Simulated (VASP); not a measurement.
Here is a VASP 6.6.1 calculation.

POSCAR

```
SrCuSn2
1.0
    2.2718043400     -9.4667566700      0.0000000000
    2.2718043400      9.4667566700      0.0000000000
    0.0000000000      0.0000000000      4.4523952100
Sr Cu Sn
2 2 4
Direct
    0.6074265361      0.3925734639      0.2500000000
    0.3925734639      0.6074265361      0.7500000000
    0.8244085155      0.1755914845      0.2500000000
    0.1755914845      0.8244085155      0.7500000000
    0.9567648734      0.0432351266      0.2500000000
    0.0432351266      0.9567648734      0.7500000000
    0.2501688062      0.7498311938      0.2500000000
    0.7498311938      0.2501688062      0.7500000000
```

INCAR.step1

```
SYSTEM = SrCuSn2
  PREC = Accurate
  ENCUT = 660
  ISMEAR = -1
  SIGMA = 0.1
  LREAL = .False.
  LASPH = .True.
  NELM = 120
  NBANDS = 59
  GGA = PE
  ALGO = Normal
  EDIFF = 1E-5
  LWAVE = .True.
  LCHARG = .False.
  GGA_COMPAT = .False.
  KPAR = 4
```

File INCAR.step2:

```
SYSTEM = SrCuSn2
  PREC = Accurate
  ENCUT = 660
  EDIFF = 1E-6
  ISMEAR = -1
  SIGMA = 0.1
  LREAL = .False.
  LASPH = .True.
  NELM = 120
  ALGO = Normal
  ISIF = 2
  LWAVE = .False.
  LCHARG = .False.
  METAGGA = R2SCAN
  LMIXTAU = .True.
  NBANDS = 59
  ISTART = 1
  GGA_COMPAT = .False.
  KPAR = 4
```

The input KPOINTS:

```
Automatic mesh
0
Gamma
  7 7 7
  0 0 0
```

Potentials or basis: VASP PAW PBE potentials, release 64 (Sr_sv, Cu, Sn_d).

The run is started by

```bash
$ cat potpaw_PBE.64/Sr_sv/POTCAR potpaw_PBE.64/Cu/POTCAR potpaw_PBE.64/Sn_d/POTCAR > POTCAR
$ cp INCAR.step1 INCAR
$ mpirun -np 4 vasp_std > vasp.out
$ cp INCAR.step2 INCAR
$ mpirun -np 4 vasp_std > vasp.out
```

(1) Estimate the band gap on the k mesh.

(2) Predict the largest force.

## Answers

(1) zero (bands 49 and 50 overlap by 1.84 eV).

(2) 0.010 eV/Å.

Caveat: the PAW data sets were made with another functional, which shifts forces and pressure a little; spin-orbit coupling is left out, which moves the levels of the heavy elements.

Run time: the r2SCAN single point behind this (8 atoms in its input) took 22 min (wall time) on 4 MPI ranks of Intel Xeon 6975P-C (Granite Rapids). The host was shared with other jobs, which can slow a run.
